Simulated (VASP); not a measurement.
# CuPd (Pm-3m) in VASP: settings compared

The runs below take CuPd through band structure, with rev-vdW-DF2, PBE+D3(BJ).

Everything below comes from runs of VASP 6.6.1. Logs are shortened: lines on timing, memory, paths and dates and some standing lists are left out, and cuts for length are marked.

### Step 1. The crystal as given

The structure is cubic, space group Pm-3m (No. 221). The conventional cell has a = 2.991 Å, b = 2.991 Å, c = 2.991 Å, α = 90.00°, β = 90.00°, γ = 90.00°. Cu (site symmetry m-3m) is surrounded by 8 Pd at 2.59 Å. Pd (site symmetry m-3m) has 8 Cu at 2.59 Å as nearest neighbours.

### Step 2. Band structure, rev-vdW-DF2

File INCAR:

```
AGGAC    = 0.0          
ALGO     = Fast           # electronic algorithm
EDIFF    = 1E-6           # SCF threshold, eV
ENCUT    = 520            # plane-wave cutoff, eV
GGA      = MK             # functional
ICORELEVEL= 1            
ISIF     = 2              # what is computed and relaxed
ISMEAR   = 1              # smearing method
LASPH    = True           # aspherical terms in the spheres
LCHARG   = False          # write CHGCAR
LMAXMIX  = 4              # l up to which the mixer works
LREAL    = False          # projectors in reciprocal space
LUSE_VDW = True         
LWAVE    = False          # write WAVECAR
NBANDS   = 18             # bands
NELM     = 80             # most SCF steps
PARAM1   = 0.1234       
PARAM2   = 0.711357     
PREC     = Accurate       # precision mode
SIGMA    = 0.1            # smearing width, eV
ZAB_VDW  = -1.8867
```

File KPOINTS:

```
k-points
0
Gamma
  12 12 12
```

File POSCAR:

```
CuPd                                    
1.0
    2.9907787339     -0.0000000000     -0.0000000000
   -0.0000000000      2.9907787339     -0.0000000000
   -0.0000000000      0.0000000000      2.9907787339
  Cu              Pd            
     1     1
Direct
     0.0000000000000000    0.0000000000000000    0.0000000000000000
     0.5000000000000000    0.5000000000000000    0.5000000000000000
```

File KPOINTS_OPT:

```
explicit points
124
Reciprocal
 0.0000000000  0.0000000000  0.0000000000 1
 0.0000000000  0.0263157895  0.0000000000 1
 0.0000000000  0.0526315789  0.0000000000 1
 0.0000000000  0.0789473684  0.0000000000 1
 0.0000000000  0.1052631579  0.0000000000 1
 0.0000000000  0.1315789474  0.0000000000 1
[... 116 lines left out ...]
 0.5000000000  0.5000000000  0.5000000000 1
 0.0000000000  0.5000000000  0.0000000000 1
```

Potentials or basis: VASP PAW PBE potentials, release 64 (Cu, Pd).

Launch:

```bash
cat potpaw_PBE.64/Cu/POTCAR potpaw_PBE.64/Pd/POTCAR > POTCAR
mpirun -np 1 vasp_std > vasp.out
```

OUTCAR:

```text
EDIFF = 1E-6
   ENCUT = 520
   GGA = MK
   ISIF = 2
   ISMEAR = 1
   LASPH = True
   LREAL = False
   NELM = 80
   PREC = Accurate

 ion  position               nearest neighbor table
   1  0.000  0.000  0.000-   2 2.59   2 2.59   2 2.59   2 2.59   2 2.59   2 2.59   2 2.59   2 2.59

   2  0.500  0.500  0.500-   1 2.59   1 2.59   1 2.59   1 2.59   1 2.59   1 2.59   1 2.59   1 2.59

  LATTYP: Found a simple cubic cell.
 ALAT       =     2.9907787339

  Lattice vectors:

 A1 = (   2.9907787339,   0.0000000000,   0.0000000000)
 A2 = (   0.0000000000,   2.9907787339,   0.0000000000)
 A3 = (   0.0000000000,   0.0000000000,   2.9907787339)

Analysis of symmetry for initial positions (statically):
=====================================================================
 Subroutine PRICEL returns:
 Original cell was already a primitive cell.

 Routine SETGRP: Setting up the symmetry group for a
 simple cubic supercell.

 Subroutine GETGRP returns: Found 48 space group operations
 (whereof 48 operations were pure point group operations)
 out of a pool of 48 trial point group operations.

The static configuration has the point symmetry O_h .

Analysis of symmetry for dynamics (positions and initial velocities):
=====================================================================
 Subroutine PRICEL returns:
 Original cell was already a primitive cell.

 Routine SETGRP: Setting up the symmetry group for a
 simple cubic supercell.

 Subroutine GETGRP returns: Found 48 space group operations
 (whereof 48 operations were pure point group operations)
 out of a pool of 48 trial point group operations.

The dynamic configuration has the point symmetry O_h .

 Subroutine INISYM returns: Found 48 space group operations
 (whereof 48 operations are pure point group operations),
 and found     1 'primitive' translations

----------------------------------------------------------------------------------------

                                     Primitive cell

  volume of cell :      26.7518

  direct lattice vectors                    reciprocal lattice vectors
     2.990778734  0.000000000  0.000000000     0.334361077  0.000000000  0.000000000
     0.000000000  2.990778734  0.000000000     0.000000000  0.334361077  0.000000000
     0.000000000  0.000000000  2.990778734     0.000000000  0.000000000  0.334361077

  length of vectors
     2.990778734  2.990778734  2.990778734     0.334361077  0.334361077  0.334361077

  position of ions in fractional coordinates (direct lattice)
     0.000000000  0.000000000  0.000000000
     0.500000000  0.500000000  0.500000000

  ion indices of the primitive-cell ions
   primitive index   ion index
                 1           1
                 2           2

----------------------------------------------------------------------------------------

 KPOINTS: k-points

Automatic generation of k-mesh.
 Grid dimensions read from file:
 generate k-points for:   12   12   12

 Generating k-lattice:

  Cartesian coordinates                     Fractional coordinates (reciprocal lattice)
     0.027863423  0.000000000  0.000000000     0.083333333  0.000000000  0.000000000
     0.000000000  0.027863423  0.000000000     0.000000000  0.083333333  0.000000000
     0.000000000  0.000000000  0.027863423     0.000000000  0.000000000  0.083333333

  Length of vectors
     0.027863423  0.027863423  0.027863423

  Shift w.r.t. Gamma in fractional coordinates (k-lattice)
     0.000000000  0.000000000  0.000000000

 Subroutine IBZKPT returns following result:
 ===========================================

 Found     84 irreducible k-points:

 Following reciprocal coordinates:
            Coordinates               Weight
  0.000000  0.000000  0.000000      1.000000
  0.083333  0.000000  0.000000      6.000000
  0.166667  0.000000  0.000000      6.000000
  0.250000  0.000000  0.000000      6.000000
  0.333333  0.000000  0.000000      6.000000
  0.416667  0.000000  0.000000      6.000000
[... 16 lines left out ...]
  0.333333  0.333333  0.000000     12.000000
  0.416667  0.333333  0.000000     24.000000
 [... further k-points ...]
   k-points           NKPTS =     84   k-points in BZ     NKDIM =     84   number of bands    NBANDS=     18
   number of dos      NEDOS =    301   number of ions     NIONS =      2
   total plane-waves  NPLWV =  13824
   dimension x,y,z NGX =    24 NGY =   24 NGZ =   24
   dimension x,y,z NGXF=    48 NGYF=   48 NGZF=   48
   ions per type =               1   1
   NGX,Y,Z   is equivalent  to a cutoff of  13.34, 13.34, 13.34 a.u.
   NGXF,Y,Z  is equivalent  to a cutoff of  26.68, 26.68, 26.68 a.u.
 SYSTEM =  unknown system
   PREC   = accura    normal or accurate (medium, high low for compatibility)
   ISTART =      0    job   : 0-new  1-cont  2-samecut
   ICHARG =      2    charge: 1-file 2-atom 10-const
   ISPIN  =      1    spin polarized calculation?
   LNONCOLLINEAR =      F non collinear calculations
   LSORBIT =      F    spin-orbit coupling
   LASPH  =      T    aspherical Exc in radial PAW
   ENCUT  =  520.0 eV  38.22 Ry    6.18 a.u.   5.56  5.56  5.56*2*pi/ulx,y,z
   NELM   =     80;   NELMIN=  2; NELMDL= -5     # of ELM steps
   EDIFF  = 0.1E-05   stopping-criterion for ELM
   LREAL  =      F    real-space projection
   EDIFFG = 0.1E-04   stopping-criterion for IOM
   NSW    =      0    number of steps for IOM
   IBRION =     -1    ionic relax: 0-MD 1-quasi-New 2-CG
   NFREE  =      0    steps in history (QN), initial steepest desc. (CG)
   ISIF   =      2    stress and relaxation
   ISYM   =      2    0-nonsym 1-usesym 2-fastsym
   POTIM  = 0.5000    time-step for ionic-motion
   TEBEG  =    0.0;   TEEND  =   0.0 temperature during run
   PSTRESS=    0.0 pullay stress
   NELECT =      21.0000    total number of electrons
   NUPDOWN=      -1.0000    fix difference up-down
   EMIN   =  10.00;   EMAX   =-10.00  energy-range for DOS
   EFERMI =   0.00;   METHOD = LEGACY
   ISMEAR =     1;   SIGMA  =   0.10  broadening in eV -4-tet -1-fermi 0-gaus
   EFERMI_NEDOS =   21; number of points for ismear=-14 and -15
   IALGO  =     68    algorithm
   IMIX   =      4    mixing-type and parameters
     AMIX     =   0.40;   BMIX     =  1.00
     AMIX_MAG =   1.60;   BMIX_MAG =  1.00
  volume/ion in A,a.u.               =      13.38        90.26
  Fermi-wavevector in a.u.,A,eV,Ry     =   1.510186  2.853837 31.030269  2.280660
  Thomas-Fermi vector in A             =   2.620409
   LORBIT       =      0    0 simple, 1 ext, 2 COOP (PROOUT), +10 PAW based schemes
   GGA     = MK    functional components
   LHFCALC =     F    Hartree Fock is set to
   AEXX    =    0.0000 exact exchange contribution
   IVDW_NL    =     1    kernel type
   BPARAM     = 6.3000
   IVDW    =     0    specifies the selected vdW correction
   LEPSILON=     F    determine dielectric tensor
   LRPA    =     F    only Hartree local field effects (RPA)
 non-spin polarized calculation
 RMM-DIIS sequential band-by-band and
 Methfessel and Paxton  Order N= 1 SIGMA  =   0.10
  energy-cutoff  :      520.00
  volume of cell :       26.75
 maximum number of plane-waves:       739
 NGX is ok and might be reduce to    24
   NGX = 11   NGY = 11   NGZ = 11

 number of electron      21.0000024 magnetization

 Free energy of the ion-electron system (eV)
  ---------------------------------------------------
  ext. energy  EPLUGINS =         0.00000000
  ---------------------------------------------------
  free energy    TOTEN  =        -4.15153495 eV

  energy without entropy =       -4.15283596  energy(sigma->0) =       -4.15196862

 the core state eigenenergies are
   1-  1s  -8839.2451  2s  -1051.5302  2p   -905.9929  3s   -103.2049  3p    -60.5804

   2-  1s -24151.5067  2s  -3517.8598  2p  -3152.6133  3s   -626.2726  3p   -506.2697
       3d   -315.8149  4s    -75.3143  4p    -41.0432

 E-fermi :   8.1178     XC(G=0): -13.0041

 val. band max:        8.1104547103   @ k =   0.5000   0.4167   0.0000
 cond. band min:       8.1397146112   @ k =   0.3333   0.3333   0.0000
 fundamental gap:      0.0292599009
 Fermi energy:         8.1178116989

 k-point     1 :       0.0000    0.0000    0.0000
  band No.  band energies     occupation
      1       0.4688      2.00000
      2       3.7078      2.00000
      3       3.7078      2.00000
      4       5.7476      2.00000
      5       5.7476      2.00000
      6       5.7476      2.00000
[... 10 lines left out ...]
     17      24.9612      0.00000
     18      30.3507      0.00000

 k-point     2 :       0.0833    0.0000    0.0000
  band No.  band energies     occupation
      1       0.6022      2.00000
      2       3.7604      2.00000
      3       3.7751      2.00000
      4       5.7469      2.00000
      5       5.7469      2.00000
      6       5.7818      2.00000
[... 10 lines left out ...]
     17      25.7292      0.00000
     18      30.3394      0.00000

 k-point     3 :       0.1667    0.0000    0.0000
  band No.  band energies     occupation
      1       0.9931      2.00000
      2       3.9146      2.00000
      3       3.9591      2.00000
      4       5.7501      2.00000
      5       5.7501      2.00000
      6       5.8820      2.00000
[... 10 lines left out ...]
     17      27.9819      0.00000
     18      29.6238      0.00000

 k-point     4 :       0.2500    0.0000    0.0000
  band No.  band energies     occupation
      1       1.6112      2.00000
      2       4.1596      2.00000
      3       4.2029      2.00000
      4       5.7706      2.00000
      5       5.7706      2.00000
      6       6.0399      2.00000
[... 160 lines left out ...]
 k-point    12 :       0.4167    0.0833    0.0000
  band No.  band energies     occupation
      1       3.2838      2.00000
      2       4.3978      2.00000
      3       4.8439      2.00000
      4       5.7130      2.00000
      5       5.7409      2.00000
      6       6.2056      2.00000
[... 10 lines left out ...]
     17      26.0134      0.00000
     18      26.1273      0.00000

 k-point    13 :       0.5000    0.0833    0.0000
  band No.  band energies     occupation
      1       3.8096      2.00000
      2       4.1774      2.00000
      3       5.0270      2.00000
      4       5.6069      2.00000
      5       5.8437      2.00000
      6       6.0246      2.00000
[... 10 lines left out ...]
     17      24.3511      0.00000
     18      26.3708      0.00000

 k-point    14 :       0.1667    0.1667    0.0000
  band No.  band energies     occupation
      1       1.4829      2.00000
      2       4.0802      2.00000
      3       4.2228      2.00000
      4       5.5042      2.00000
      5       5.7115      2.00000
      6       6.2458      2.00000
      7       6.8746      2.00000
      8       6.9998      2.00000
      9       7.0805      2.00000
     10       7.1964      2.00000
     11       8.0671      1.74845
     12      15.0549      0.00000

------------------------ aborting loop because EDIFF is reached ----------------------------------------

  FORCE on cell =-STRESS in cart. coord.  units (eV):
  Direction    XX          YY          ZZ          XY          YZ          ZX
  --------------------------------------------------------------------------------------
  -------------------------------------------------------------------------------------
  Total       -0.0467071     -0.0467071     -0.0467071      0.0000000     -0.0000000      0.0000000
  in kB       -2.7973114     -2.7973114     -2.7973114      0.0000000     -0.0000000      0.0000000
  external PRESSURE =      -2.7973114 kB  Pullay stress =       0.0000000 kB

 VOLUME and BASIS-vectors are now :
 -----------------------------------------------------------------------------
  energy-cutoff  :      520.00
  volume of cell :       26.75
      direct lattice vectors                 reciprocal lattice vectors
     2.990778734  0.000000000  0.000000000     0.334361077  0.000000000  0.000000000
     0.000000000  2.990778734  0.000000000     0.000000000  0.334361077  0.000000000
     0.000000000  0.000000000  2.990778734     0.000000000  0.000000000  0.334361077

 POSITION                                       TOTAL-FORCE (eV/Angst)
 -----------------------------------------------------------------------------------
      0.00000      0.00000      0.00000         0.000000      0.000000      0.000000
      1.49539      1.49539      1.49539         0.000000      0.000000      0.000000
 -----------------------------------------------------------------------------------
    total drift:                                0.000000      0.000000     -0.000000

  FREE ENERGIE OF THE ION-ELECTRON SYSTEM (eV)
  ---------------------------------------------------
  free  energy   TOTEN  =        -4.1515349520 eV

  energy  without entropy=       -4.1528359616  energy(sigma->0) =       -4.15196862

Total vdW correction in eV:      3.7746828
```

Run time: 54 s. Hardware: 1 thread of Intel Xeon Platinum 8488C (Sapphire Rapids), shared host; peak memory 0.29 GiB.

What came out:

- Free energy: -4.1515 eV
- Pressure: -0.3 GPa
- Band gap along the path: none (metal or under the smearing width)

Levels at the corners of the path, in eV from the Fermi level:
```
point  band 6  band 7  band 8  band 9  band 10  band 11  band 12  band 13  band 14  band 15
    Γ   -2.37   -1.07   -1.07   -0.08    -0.08    -0.08     9.01     9.01     9.01    16.16
    X   -2.04   -1.92   -1.92   -1.57    -0.93    -0.58     1.18    14.79    15.93    15.93
    X   -2.04   -1.92   -1.92   -1.57    -0.93    -0.58     1.18    14.79    15.93    15.93
    M   -1.24   -0.97   -0.18    0.06     0.06     0.99     0.99     6.79     6.91    15.50
    M   -1.24   -0.97   -0.18    0.06     0.06     0.99     0.99     6.79     6.91    15.50
    Γ   -2.37   -1.07   -1.07   -0.08    -0.08    -0.08     9.01     9.01     9.01    16.16
    Γ   -2.37   -1.07   -1.07   -0.08    -0.08    -0.08     9.01     9.01     9.01    16.16
    R   -2.57   -1.22   -1.22   -0.12    -0.12     6.36     8.03     8.03     8.03     9.42
    R   -2.57   -1.22   -1.22   -0.12    -0.12     6.36     8.03     8.03     8.03     9.42
    X   -2.04   -1.92   -1.92   -1.57    -0.93    -0.58     1.18    14.79    15.93    15.93
    M   -1.24   -0.97   -0.18    0.06     0.06     0.99     0.99     6.79     6.91    15.50
    R   -2.57   -1.22   -1.22   -0.12    -0.12     6.36     8.03     8.03     8.03     9.42
```

Core levels (eV, on the scale of the bands):
| atom | levels |
| --- | --- |
| 1 Cu | 1s -8839.2, 2s -1051.5, 2p -906.0, 3s -103.2, 3p -60.6 |
| 2 Pd | 1s -24151.5, 2s -3517.9, 2p -3152.6, 3s -626.3, 3p -506.3, 3d -315.8, 4s -75.3, 4p -41.0 |

Caveat: the PAW data sets were made with another functional, which shifts forces and pressure a little.

(Continued in part 2 of 2.)
